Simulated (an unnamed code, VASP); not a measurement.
## TmSb: VASP beside the unnamed code

One calculation is typed for both programs; each brings its own data sets and cutoff. How far apart do they land? The cell is a member of a volume series, scaled by 0.96 from a relaxed one, so a pressure remains.

Program: the unnamed code. Level of theory: plane waves, with VASP 6.6.1 beside it; single point at LDA, DFT+U. Results are calculated unless marked as measured.

In doubt: a part-filled 4f shell, where there is one, can sit in one of many states, so energies may not be the lowest and differences between runs may mislead; derivatives with an open 4f shell can jump between states, which bears on forces and vibrations.

**1. Starting point**

It takes space group Fm-3m (No. 225, cubic). The conventional cell has a = 5.991 Å, b = 5.991 Å, c = 5.991 Å, α = 90.00°, β = 90.00°, γ = 90.00°. Nearest to Tm lie 6 Sb at 3.00 Å. Nearest to Sb lie 6 Tm at 3.00 Å. Farther neighbours are not listed.

Coordinates:

```xyz
2
Lattice="0.0000 2.9954 2.9954 2.9954 0.0000 2.9954 2.9954 2.9954 0.0000" Properties=species:S:1:pos:R:3 pbc="T T T"
Tm    2.9954    2.9954    2.9954
Sb    0.0000    0.0000    0.0000
```

**2. VASP: single point, LDA, DFT+U**

With cell and atoms fixed, the geometry can't cause a difference; cores, projectors, grids and the points listed under the comparison can.

Lines of VASP's logs that name or quote its potential files are left out.

Contents of INCAR:

```
SYSTEM = TmSb
PREC = Accurate
ENCUT = 450
EDIFF = 1E-06
NELM = 150
ISMEAR = 0
SIGMA = 0.05
LREAL = .FALSE.
ALGO = Normal
GGA = CA
NBANDS = 21
ISPIN = 2
MAGMOM = 1.537 0.025
LDAU = .TRUE.
LDAUTYPE = 2
LDAUL = 3 -1
LDAUU = 7 0
LDAUJ = 0 0
LDAUPRINT = 1
LASPH = .TRUE.
LMAXMIX = 6
AMIX = 0.2
BMIX = 1E-04
AMIX_MAG = 0.8
BMIX_MAG = 1E-04
LORBIT = 11
LWAVE = .FALSE.
LCHARG = .FALSE.
KPAR = 2
ISIF = 2
```

Contents of POSCAR:

```
TmSb
1.0
    0.0000000000      2.9953627902      2.9953627902
    2.9953627902      0.0000000000      2.9953627902
    2.9953627902      2.9953627902      0.0000000000
Tm Sb
1 1
Direct
    0.5000000000      0.5000000000      0.5000000000
    0.0000000000      0.0000000000      0.0000000000
```

Contents of KPOINTS:

```
Automatic mesh
0
Gamma
6 6 6
0 0 0
```

PAW data sets: Tm and Sb (PBE family, release 64).

Started as:

```
$ mpirun -np 2 vasp_std
```

Numbers of over 12 decimals in the logs are rounded to 6 here.

Log:

```text
[banner, memory and clock lines left out]
running    2 mpi-ranks, on    1 nodes
 distrk:  each k-point on    1 cores,    2 groups
 distr:  one band on    1 cores,    1 groups

 POSCAR found type information on POSCAR TmSb
 POSCAR found :  2 types and       2 ions
|                                                                             |
|               ----> ADVICE to this user running VASP <----                  |
|                                                                             |
|     You enforced a specific xc type in the INCAR file but a different       |
|     [... a line on the potential file left out ...]
|     I HOPE YOU KNOW WHAT YOU ARE DOING!                                     |
|                                                                             |

 LDA part: xc-table for (Slater(with rela. corr.)+CA(PZ))
 , standard interpolation
 POSCAR, INCAR and KPOINTS ok, starting setup
 FFT: planning ... GRIDC
 FFT: planning ... GRID_SOFT
 FFT: planning ... GRID
 WAVECAR not read
 entering main loop
       N       E                     dE             d eps       ncg     rms          rms(c)
DAV:   1     0.165083656989E+03    0.16508E+03   -0.86469E+03  1825   0.673E+03
DAV:   2     0.224035140724E+02   -0.14268E+03   -0.13647E+03  1798   0.721E+02
DAV:   3    -0.293803043451E+01   -0.25342E+02   -0.24922E+02  1934   0.141E+02
DAV:   4    -0.720995185170E+01   -0.42719E+01   -0.42380E+01  2611   0.458E+01
DAV:   5    -0.767127143312E+01   -0.46132E+00   -0.46092E+00  2074   0.156E+01    0.264E+01
DAV:   6    -0.113157296204E+02   -0.36445E+01   -0.69978E+01  1705   0.199E+02    0.547E+01
DAV:   7    -0.808324859905E+01    0.32325E+01   -0.10114E+01  2028   0.836E+01    0.283E+01
DAV:   8    -0.798436126710E+01    0.98887E-01   -0.45912E+00  2308   0.698E+01    0.247E+01
DAV:   9    -0.727002915159E+01    0.71433E+00   -0.40896E+00  1900   0.155E+02    0.216E+01
DAV:  10    -0.648982499526E+01    0.78020E+00   -0.22069E+00  2339   0.427E+01    0.266E+01
DAV:  11    -0.648636924663E+01    0.34557E-02   -0.11265E+00  2270   0.312E+01    0.325E+01
DAV:  12    -0.745544555843E+01   -0.96908E+00   -0.11806E+00  2499   0.125E+01    0.305E+01
DAV:  13    -0.811821920462E+01   -0.66277E+00   -0.34542E+00  1986   0.544E+01    0.848E+00
DAV:  14    -0.814365117085E+01   -0.25432E-01   -0.45940E-01  2417   0.539E+00    0.104E+01
[...]
DAV:  29    -0.821198923755E+01   -0.30108E-05   -0.13808E-04  1736   0.430E-01    0.493E+00
DAV:  30    -0.821194016445E+01    0.49073E-04   -0.96111E-05  2332   0.107E-01    0.379E+00
DAV:  31    -0.821188173793E+01    0.58427E-04   -0.16003E-04  1895   0.451E-01    0.260E+00
DAV:  32    -0.821185010985E+01    0.31628E-04   -0.73912E-05  2321   0.725E-02    0.139E+00
DAV:  33    -0.821186013038E+01   -0.10021E-04   -0.23936E-05  1951   0.160E-01    0.478E-01
DAV:  34    -0.821187261711E+01   -0.12487E-04   -0.26415E-05  1909   0.220E-01    0.157E-01
DAV:  35    -0.821187253611E+01    0.81001E-07   -0.11677E-05  2203   0.904E-02    0.873E-02
DAV:  36    -0.821187333158E+01   -0.79547E-06   -0.90977E-07   952   0.173E-02
   1 F= -.82118733E+01 E0= -.81989070E+01  d E =-.259327E-01  mag=     1.6384
```

From OUTCAR (step 2):

```text
ion  position               nearest neighbor table
   1  0.500  0.500  0.500-   2 3.00   2 3.00   2 3.00   2 3.00   2 3.00   2 3.00
   2  0.000  0.000  0.000-   1 3.00   1 3.00   1 3.00   1 3.00   1 3.00   1 3.00

  LATTYP: Found a face centered cubic cell.
 ALAT       =     5.9907255804

 Subroutine GETGRP returns: Found 48 space group operations
 (whereof 48 operations were pure point group operations)

The static configuration has the point symmetry O_h .

 Found     16 irreducible k-points:

   k-points           NKPTS =     16   k-points in BZ     NKDIM =     16   number of bands    NBANDS=     21

   dimension x,y,z NGX =    30 NGY =   30 NGZ =   30
   dimension x,y,z NGXF=    60 NGYF=   60 NGZF=   60

   ENCUT  =  450.0 eV  33.07 Ry    5.75 a.u.   7.33  7.33  7.33*2*pi/ulx,y,z

   NELECT =      28.0000    total number of electrons

 k-points in reciprocal lattice and weights: Automatic mesh
   0.00000000  0.00000000  0.00000000       0.005
   0.16666667  0.00000000  0.00000000       0.037
   0.33333333  0.00000000  0.00000000       0.037
   0.50000000  0.00000000  0.00000000       0.019
   0.16666667  0.16666667  0.00000000       0.028
   0.33333333  0.16666667  0.00000000       0.111
   0.50000000  0.16666667  0.00000000       0.111
  -0.33333333  0.16666667  0.00000000       0.111
  -0.16666667  0.16666667  0.00000000       0.056
[...]
-0.33333333  0.33333333  0.16666667       0.111
  -0.33333333  0.50000000  0.16666667       0.056

atom =   1  type =  1  l = 3

 onsite density matrix

spin component  1

  0.9963 -0.0000  0.0006  0.0000 -0.0000  0.0000  0.0000
 -0.0000  0.9949  0.0000  0.0000 -0.0000  0.0000  0.0000
  0.0006  0.0000  0.9960 -0.0000  0.0000  0.0000  0.0000
  0.0000  0.0000 -0.0000  0.9968 -0.0000  0.0000  0.0000
 -0.0000 -0.0000  0.0000 -0.0000  0.9960 -0.0000 -0.0006
  0.0000  0.0000  0.0000  0.0000 -0.0000  0.9956  0.0000
  0.0000  0.0000  0.0000  0.0000 -0.0006  0.0000  0.9963

spin component  2

  0.6782  0.0000 -0.2444 -0.0000  0.0000  0.0000 -0.0000
  0.0000  0.9933  0.0000  0.0000 -0.0000 -0.0000 -0.0000
 -0.2444  0.0000  0.8044 -0.0000 -0.0000 -0.0000  0.0000
 -0.0000  0.0000 -0.0000  0.4889  0.0000 -0.0000  0.0000
  0.0000 -0.0000 -0.0000  0.0000  0.8044  0.0000  0.2444
  0.0000 -0.0000 -0.0000 -0.0000  0.0000  0.9937  0.0000
 -0.0000 -0.0000  0.0000  0.0000  0.2444  0.0000  0.6782

 occupancies and eigenvectors

  o =  0.4889  v =  0.0000  0.0000  0.0000  0.0000  0.0000  0.0000  0.0000 -0.7906  0.0000 -0.6124 -0.0000  0.0000  0.0000 -0.0000      0.0000  0.0000  0.0000  0.0000  0.0000  0.0000  0.0000  0.0000  0.0000  0.0000  0.0000  0.0000  0.0000  0.0000
  o =  0.4889  v =  0.0000  0.0000  0.0000  0.0000  0.0000  0.0000  0.0000  0.0000  0.0000  0.0000  0.0000  0.6124 -0.0000 -0.7906      0.0000  0.0000  0.0000  0.0000  0.0000  0.0000  0.0000  0.0000  0.0000  0.0000  0.0000  0.0000  0.0000  0.0000
  o =  0.4889  v =  0.0000  0.0000  0.0000  0.0000  0.0000  0.0000  0.0000  0.0000 -0.0000 -0.0000  1.0000 -0.0000  0.0000  0.0000      0.0000  0.0000  0.0000  0.0000  0.0000  0.0000  0.0000  0.0000  0.0000  0.0000  0.0000  0.0000  0.0000  0.0000
  o =  0.9933  v =  0.0000  0.0000  0.0000  0.0000  0.0000  0.0000  0.0000  0.0000 -1.0000  0.0000 -0.0000 -0.0000 -0.0000 -0.0000      0.0000  0.0000  0.0000  0.0000  0.0000  0.0000  0.0000  0.0000  0.0000  0.0000  0.0000  0.0000  0.0000  0.0000
  o =  0.9937  v =  0.0000  0.0000  0.0000  0.0000  0.0000  0.0000  0.0000  0.0000  0.0000 -0.0000  0.0000 -0.0004 -1.0000 -0.0003      0.0000  0.0000  0.0000  0.0000  0.0000  0.0000  0.0000  0.0000  0.0000  0.0000  0.0000  0.0000  0.0000  0.0000
  o =  0.9937  v =  0.0000  0.0000  0.0000  0.0000  0.0000  0.0000  0.0000  0.0000 -0.0000 -0.0000 -0.0000  0.7906 -0.0005  0.6124      0.0000  0.0000  0.0000  0.0000  0.0000  0.0000  0.0000  0.0000  0.0000  0.0000  0.0000  0.0000  0.0000  0.0000
  o =  0.9937  v =  0.0000  0.0000  0.0000  0.0000  0.0000  0.0000  0.0000 -0.6124  0.0000  0.7906  0.0000 -0.0000 -0.0000  0.0000      0.0000  0.0000  0.0000  0.0000  0.0000  0.0000  0.0000  0.0000  0.0000  0.0000  0.0000  0.0000  0.0000  0.0000
  o =  0.9949  v =  0.0000  1.0000  0.0000 -0.0000  0.0000 -0.0000  0.0000  0.0000  0.0000  0.0000  0.0000  0.0000  0.0000  0.0000      0.0000  0.0000  0.0000  0.0000  0.0000  0.0000  0.0000  0.0000  0.0000  0.0000  0.0000  0.0000  0.0000  0.0000
  o =  0.9956  v =  0.0000  0.0000 -0.0000 -0.0000  0.0001  1.0000  0.0001  0.0000  0.0000  0.0000  0.0000  0.0000  0.0000  0.0000      0.0000  0.0000  0.0000  0.0000  0.0000  0.0000  0.0000  0.0000  0.0000  0.0000  0.0000  0.0000  0.0000  0.0000
  o =  0.9956  v =  0.6124  0.0000 -0.7906 -0.0000  0.0000 -0.0000 -0.0000  0.0000  0.0000  0.0000  0.0000  0.0000  0.0000  0.0000      0.0000  0.0000  0.0000  0.0000  0.0000  0.0000  0.0000  0.0000  0.0000  0.0000  0.0000  0.0000  0.0000  0.0000
  o =  0.9956  v =  0.0000  0.0000 -0.0000  0.0000 -0.7906  0.0001 -0.6124  0.0000  0.0000  0.0000  0.0000  0.0000  0.0000  0.0000      0.0000  0.0000  0.0000  0.0000  0.0000  0.0000  0.0000  0.0000  0.0000  0.0000  0.0000  0.0000  0.0000  0.0000
  o =  0.9968  v = -0.7906  0.0000 -0.6124 -0.0000  0.0000 -0.0000 -0.0000  0.0000  0.0000  0.0000  0.0000  0.0000  0.0000  0.0000      0.0000  0.0000  0.0000  0.0000  0.0000  0.0000  0.0000  0.0000  0.0000  0.0000  0.0000  0.0000  0.0000  0.0000
  o =  0.9968  v =  0.0000  0.0000 -0.0000  0.0007 -0.6124 -0.0000  0.7906  0.0000  0.0000  0.0000  0.0000  0.0000  0.0000  0.0000      0.0000  0.0000  0.0000  0.0000  0.0000  0.0000  0.0000  0.0000  0.0000  0.0000  0.0000  0.0000  0.0000  0.0000
  o =  0.9968  v =  0.0000  0.0000 -0.0000  1.0000  0.0004  0.0000 -0.0006  0.0000  0.0000  0.0000  0.0000  0.0000  0.0000  0.0000      0.0000  0.0000  0.0000  0.0000  0.0000  0.0000  0.0000  0.0000  0.0000  0.0000  0.0000  0.0000  0.0000  0.0000

 average (electrostatic) potential at core
       1 -33.1541       2 -86.3472

 E-fermi :   4.3604

 spin component 1
 k-point     1 :       0.0000    0.0000    0.0000
  band No.  band energies     occupation
    ...
      8      -0.6784      1.00000
      9      -0.0537      1.00000
     10      -0.0537      1.00000
     11      -0.0537      1.00000
     12       0.0888      1.00000
     13       5.9094      0.00000
     14       5.9094      0.00000
     15       5.9094      0.00000
     16       6.5937      0.00000
     17       6.5937      0.00000
    ...

 k-point     2 :       0.1667    0.0000    0.0000
  band No.  band energies     occupation
    ...
      9      -0.0614      1.00000
     10      -0.0614      1.00000
     11      -0.0533      1.00000
     12       0.0944      1.00000
     13       3.7652      1.00000
     14       4.6810      0.00000
     15       4.6810      0.00000
     16       7.0825      0.00000
     17       7.0825      0.00000
     18       7.1030      0.00000
    ...

 k-point     3 :       0.3333    0.0000    0.0000
  band No.  band energies     occupation
    ...
     11      -0.0524      1.00000
     12       0.1059      1.00000
     13       1.4219      1.00000
     14       3.5916      1.00000
     15       3.5916      1.00000
     16       7.5423      0.00000
     17       8.1021      0.00000
     18       8.1021      0.00000
     19      10.8609      0.00000
     20      11.4209      0.00000
    ...

 k-point     4 :       0.5000    0.0000    0.0000
  band No.  band energies     occupation
    ...
     11      -0.0519      1.00000
     12       0.1140      1.00000
     13       0.2432      1.00000
     14       3.2078      1.00000
     15       3.2078      1.00000
     16       8.6161      0.00000
     17       8.9374      0.00000
     18       8.9962      0.00000
     19       8.9962      0.00000
     20      11.5261      0.00000
    ...

 k-point     5 :       0.1667    0.1667    0.0000
  band No.  band energies     occupation
    ...
      9      -0.0616      1.00000
     10      -0.0608      1.00000
     11      -0.0608      1.00000
     12       0.0963      1.00000
     13       3.3000      1.00000
     14       4.8843      0.00000
     15       4.8843      0.00000
     16       5.9232      0.00000
     17       7.7140      0.00000
     18       8.3120      0.00000
    ...

 k-point     6 :       0.3333    0.1667    0.0000
  band No.  band energies     occupation
    ...
     11      -0.0617      1.00000
     12       0.1063      1.00000
     13       1.9463      1.00000
     14       3.6414      1.00000
     15       4.1058      1.00000
     16       6.3617      0.00000
     17       8.3439      0.00000
     18       8.6222      0.00000
     19       9.8250      0.00000
     20      10.5461      0.00000
    ...

  Total        0.8042066      0.8042066      0.8042066      0.0000000      0.0000000     -0.0000000
  in kB       23.9717608     23.9717608     23.9717608      0.0000000      0.0000000     -0.0000000
  external PRESSURE =      23.9717608 kB  Pullay stress =       0.0000000 kB

  energy-cutoff  :      450.00
  volume of cell :       53.75
      direct lattice vectors                 reciprocal lattice vectors
     0.000000000  2.995362790  2.995362790    -0.166924688  0.166924688  0.166924688
     2.995362790  0.000000000  2.995362790     0.166924688 -0.166924688  0.166924688
     2.995362790  2.995362790  0.000000000     0.166924688  0.166924688 -0.166924688

 POSITION                                       TOTAL-FORCE (eV/Angst)
 -----------------------------------------------------------------------------------
      2.99536      2.99536      2.99536         0.000000     -0.000000      0.000000
      0.00000      0.00000      0.00000        -0.000000      0.000000      0.000000
 -----------------------------------------------------------------------------------
    total drift:                                0.000000     -0.000000      0.000000

  FREE ENERGIE OF THE ION-ELECTRON SYSTEM (eV)
  ---------------------------------------------------
  free  energy   TOTEN  =        -8.2118733316 eV

  energy  without entropy=       -8.1859406111  energy(sigma->0) =       -8.19890697

 total charge
# of ion       s       p       d       f       tot
--------------------------------------------------
    1        2.130   5.969   0.513  12.405  21.017
    2        1.142   1.467   0.013   0.000   2.623
--------------------------------------------------
tot          3.273   7.436   0.526  12.405  23.640

 magnetization (x)
# of ion       s       p       d       f       tot
--------------------------------------------------
    1        0.003  -0.011   0.026   1.529   1.547
    2        0.000   0.020   0.001   0.000   0.021
--------------------------------------------------
tot          0.003   0.009   0.027   1.529   1.567

[... 6 further parts left out ...]
```

The PAW data sets were made with PBE, a small mismatch for LDA.

(Part 1 of 3 ends here.)

[Lines on the potential files, build, host, timing and source positions are cut from VASP's logs without a mark.]

[Logs are printed without paths, hosts, clocks, repeated set-up lines and the standing remarks that a program may print on its own settings, such as how far it seeks lower states.]

[Hosts, paths, dates, database ids (printed as entryN), source tags and the programs' standing remarks are cut or masked in the printed files.]
